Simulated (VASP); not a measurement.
# ZrGe2S in VASP: reference runs

Reference runs on ZrGe2S: the cell as given.

All numbers are computed with VASP 6.6.1; they aren't measurements. Logs are shortened: lines on timing, memory, paths and dates and some standing lists are left out, and cuts for length are marked.

## 1. The undisturbed slab

The cell holds a slab with vacuum, 8 atoms: a = 3.626 Å, b = 3.626 Å, c = 23.019 Å, α = 90.00°, β = 90.00°, γ = 90.00°.

## 2. Single point, PBE (the (0 0 1) slab of ZrGeS, cut from the database cell, not relaxed)

Contents of INCAR:

```
SYSTEM = ZrGe2S
  PREC = Accurate
  ENCUT = 520
  EDIFF = 1E-7
  ISMEAR = -1
  SIGMA = 0.05
  LREAL = .FALSE.
  LASPH = .TRUE.
  NELM = 60
  ALGO = Normal
  ISIF = 2
  LWAVE = .FALSE.
  LCHARG = .FALSE.
  LDIPOL = .TRUE.
  IDIPOL = 3
  DIPOL = 0.5 0.5 0.500
  GGA = PE
  NBANDS = 56
```

Contents of KPOINTS:

```
Automatic mesh
0
G
  7 7 1
  0 0 0
```

Contents of POSCAR:

```
ZrGe2S
1.0
    3.6260000000      0.0000000000      0.0000000000
    0.0000000000      3.6260000000      0.0000000000
    0.0000000000      0.0000000000     23.0190000000
Ge Zr S
4 2 2
Direct
    0.0000000000      0.0000000000      0.3258178027
    0.5000000000      0.5000000000      0.3258178027
    0.0000000000      0.0000000000      0.6741821973
    0.5000000000      0.5000000000      0.6741821973
    0.0000000000      0.5000000000      0.4219663756
    0.5000000000      0.0000000000      0.5780336244
    0.5000000000      0.0000000000      0.4574995439
    0.0000000000      0.5000000000      0.5425004561
```

Potentials or basis: VASP PAW PBE potentials, release 64 (Ge_d, Zr_sv, S).

Run with:

```
$ cat potpaw_PBE.64/Ge_d/POTCAR potpaw_PBE.64/Zr_sv/POTCAR potpaw_PBE.64/S/POTCAR > POTCAR
$ mpirun -np 1 vasp_std > vasp.out
```

OUTCAR:

```text
SYSTEM = ZrGe2S
   PREC = Accurate
   ENCUT = 520
   EDIFF = 1E-7
   ISMEAR = -1
   LREAL = .FALSE.
   LASPH = .TRUE.
   NELM = 60
   ISIF = 2
   GGA = PE

 ion  position               nearest neighbor table
   1  0.000  0.000  0.326-   2 2.56   2 2.56   2 2.56   2 2.56   5 2.86   5 2.86
   2  0.500  0.500  0.326-   1 2.56   1 2.56   1 2.56   1 2.56   5 2.86   5 2.86
   3  0.000  0.000  0.674-   4 2.56   4 2.56   4 2.56   4 2.56   6 2.86   6 2.86
   4  0.500  0.500  0.674-   3 2.56   3 2.56   3 2.56   3 2.56   6 2.86   6 2.86
   5  0.000  0.500  0.422-   7 2.69   7 2.69   7 2.69   7 2.69   8 2.77   1 2.86   2 2.86   2 2.86
                             1 2.86
   6  0.500  0.000  0.578-   8 2.69   8 2.69   8 2.69   8 2.69   7 2.77   3 2.86   3 2.86   4 2.86
                             4 2.86
   7  0.500  0.000  0.457-   5 2.69   5 2.69   5 2.69   5 2.69   6 2.77
   8  0.000  0.500  0.543-   6 2.69   6 2.69   6 2.69   6 2.69   5 2.77

  LATTYP: Found a simple tetragonal cell.
 ALAT       =     3.6260000000
 C/A-ratio  =     6.3483177055

  Lattice vectors:

 A1 = (   3.6260000000,   0.0000000000,   0.0000000000)
 A2 = (   0.0000000000,   3.6260000000,   0.0000000000)
 A3 = (   0.0000000000,   0.0000000000,  23.0190000000)

Analysis of symmetry for initial positions (statically):
=====================================================================
 Subroutine PRICEL returns:
 Original cell was already a primitive cell.

 Routine SETGRP: Setting up the symmetry group for a
 simple tetragonal supercell.

 Subroutine GETGRP returns: Found 16 space group operations
 (whereof  8 operations were pure point group operations)
 out of a pool of 16 trial point group operations.

The static configuration has the point symmetry D_2d.
 The point group associated with its full space group is D_4h.

Analysis of symmetry for dynamics (positions and initial velocities):
=====================================================================
 Subroutine PRICEL returns:
 Original cell was already a primitive cell.

 Routine SETGRP: Setting up the symmetry group for a
 simple tetragonal supercell.

 Subroutine GETGRP returns: Found 16 space group operations
 (whereof  8 operations were pure point group operations)
 out of a pool of 16 trial point group operations.

The dynamic configuration has the point symmetry D_2d.
 The point group associated with its full space group is D_4h.

 Subroutine INISYM returns: Found 16 space group operations
 (whereof  8 operations are pure point group operations),
 and found     1 'primitive' translations

----------------------------------------------------------------------------------------

[... 106 lines left out ...]
   IALGO  =     38    algorithm
   IMIX   =      4    mixing-type and parameters
     AMIX     =   0.40;   BMIX     =  1.00
     AMIX_MAG =   1.60;   BMIX_MAG =  1.00
  volume/ion in A,a.u.               =      37.83       255.30
  Fermi-wavevector in a.u.,A,eV,Ry     =   1.100754  2.080123 16.485613  1.211658
  Thomas-Fermi vector in A             =   2.237170
   LORBIT       =      0    0 simple, 1 ext, 2 COOP (PROOUT), +10 PAW based schemes
   GGA     = PE    functional components
   LHFCALC =     F    Hartree Fock is set to
   AEXX    =    0.0000 exact exchange contribution
   IVDW    =     0    specifies the selected vdW correction
   LEPSILON=     F    determine dielectric tensor
   LRPA    =     F    only Hartree local field effects (RPA)
 non-spin polarized calculation
  energy-cutoff  :      520.00
  volume of cell :      302.65
 maximum number of plane-waves:      8182
 NGX is ok and might be reduce to    28
   NGX = 13   NGY = 13   NGZ = 85

 dipolmoment           0.000000      0.000000     -0.000000 electrons x Angstroem

 number of electron      92.0000064 magnetization

 dipolmoment           0.000000      0.000000      0.000000 electrons x Angstroem

 Free energy of the ion-electron system (eV)
  ---------------------------------------------------
  ext. energy  EPLUGINS =         0.00000000
  ---------------------------------------------------
  free energy    TOTEN  =       -47.84470598 eV

  energy without entropy =      -47.78958610  energy(sigma->0) =      -47.81714604

 E-fermi :   1.1146     XC(G=0):  -6.0226

 val. band max:        1.1079457942   @ k =   0.2857   0.1429   0.0000
 cond. band min:       1.1468035800   @ k =   0.0000   0.0000   0.0000
 fundamental gap:      0.0388577858
 Fermi energy:         1.1145613001

 k-point     1 :       0.0000    0.0000    0.0000
  band No.  band energies     occupation
      1     -48.0475      2.00000
      2     -48.0459      2.00000
      3     -26.1683      2.00000
      4     -26.1238      2.00000
      5     -26.0295      2.00000
      6     -26.0295      2.00000
[... 579 lines left out ...]
     55       6.0865      0.00000
     56       6.1052      0.00000

------------------------ aborting loop because EDIFF is reached ----------------------------------------

 vacuum level on the upper side and lower side of the slab       (xc-potential included)        -0.092        -0.092

  FORCE on cell =-STRESS in cart. coord.  units (eV):
  Direction    XX          YY          ZZ          XY          YZ          ZX
  --------------------------------------------------------------------------------------
  -------------------------------------------------------------------------------------
  Total        0.9858328      0.9858328      5.3489441      0.0000000      0.0000000      0.0000000
  in kB        5.2188139      5.2188139     28.3163053      0.0000000      0.0000000      0.0000000
  external PRESSURE =      12.9179777 kB  Pullay stress =       0.0000000 kB

 VOLUME and BASIS-vectors are now :
 -----------------------------------------------------------------------------
  energy-cutoff  :      520.00
  volume of cell :      302.65
      direct lattice vectors                 reciprocal lattice vectors
     3.626000000  0.000000000  0.000000000     0.275785990  0.000000000  0.000000000
     0.000000000  3.626000000  0.000000000     0.000000000  0.275785990  0.000000000
     0.000000000  0.000000000 23.019000000     0.000000000  0.000000000  0.043442374

 POSITION                                       TOTAL-FORCE (eV/Angst)
 -----------------------------------------------------------------------------------
      0.00000      0.00000      7.50000        -0.000000     -0.000000     -0.670587
      1.81300      1.81300      7.50000         0.000000      0.000000     -0.670587
      0.00000      0.00000     15.51900        -0.000000      0.000000      0.670587
      1.81300      1.81300     15.51900         0.000000      0.000000      0.670587
      0.00000      1.81300      9.71324        -0.000000      0.000000      1.435735
      1.81300      0.00000     13.30576        -0.000000      0.000000     -1.435735
      1.81300      0.00000     10.53118        -0.000000     -0.000000      0.102574
      0.00000      1.81300     12.48782         0.000000      0.000000     -0.102574
 -----------------------------------------------------------------------------------
    total drift:                                0.000000      0.000000      0.000000

  FREE ENERGIE OF THE ION-ELECTRON SYSTEM (eV)
  ---------------------------------------------------
  free  energy   TOTEN  =       -47.8447059817 eV

  energy  without entropy=      -47.7895860980  energy(sigma->0) =      -47.81714604

 vacuum level on the upper side and lower side of the slab         6.278         6.278
```

OSZICAR:

```text
N       E                     dE             d eps       ncg     rms          rms(c)
DAV:   1     0.122406248683E+04    0.12241E+04   -0.44688E+04  1520   0.289E+03
DAV:   2     0.170897602688E+03   -0.10532E+04   -0.10166E+04  1200   0.943E+02
DAV:   3    -0.282717206885E+02   -0.19917E+03   -0.19579E+03  1416   0.239E+02
DAV:   4    -0.484778463906E+02   -0.20206E+02   -0.20063E+02  1600   0.787E+01
[... 16 lines left out ...]
DAV:  21    -0.478447009245E+02   -0.12394E-04   -0.86106E-07   904   0.162E-03    0.372E-04
DAV:  22    -0.478447048434E+02   -0.39189E-05   -0.28730E-07   944   0.920E-04    0.224E-04
DAV:  23    -0.478447058380E+02   -0.99454E-06   -0.57387E-08   872   0.561E-04    0.866E-05
DAV:  24    -0.478447059672E+02   -0.12926E-06   -0.55772E-09   784   0.344E-04    0.448E-05
DAV:  25    -0.478447059817E+02   -0.14456E-07   -0.22475E-09   728   0.248E-04
   1 F= -.47844706E+02 E0= -.47817146E+02  d E =-.551199E-01
```

Wall time 2.8 min (1 thread of Intel Xeon 6975P-C (Granite Rapids), shared host); peak memory 0.42 GiB.

Results:

```yaml
Free_energy: -47.8447 eV
Largest_force: 1.436 eV/Å
Band_gap_on_the_k_mesh: none (metal or under the smearing width)
```

Forces in eV/Å, atoms in the order of the input:
```
Ge   0.000  0.000 -0.671
Ge   0.000  0.000 -0.671
Ge   0.000  0.000  0.671
Ge   0.000  0.000  0.671
Zr   0.000  0.000  1.436
Zr   0.000  0.000 -1.436
S    0.000  0.000  0.103
S    0.000  0.000 -0.103
```

Levels at points of the mesh, in eV from the Fermi level:
| k point | band 44 | band 45 | band 46 | band 47 | band 48 | band 49 |
| --- | --- | --- | --- | --- | --- | --- |
| (0.00, 0.00, 0.00) | -1.67 | -1.67 | -1.08 | -0.28 | 0.03 | 1.43 |
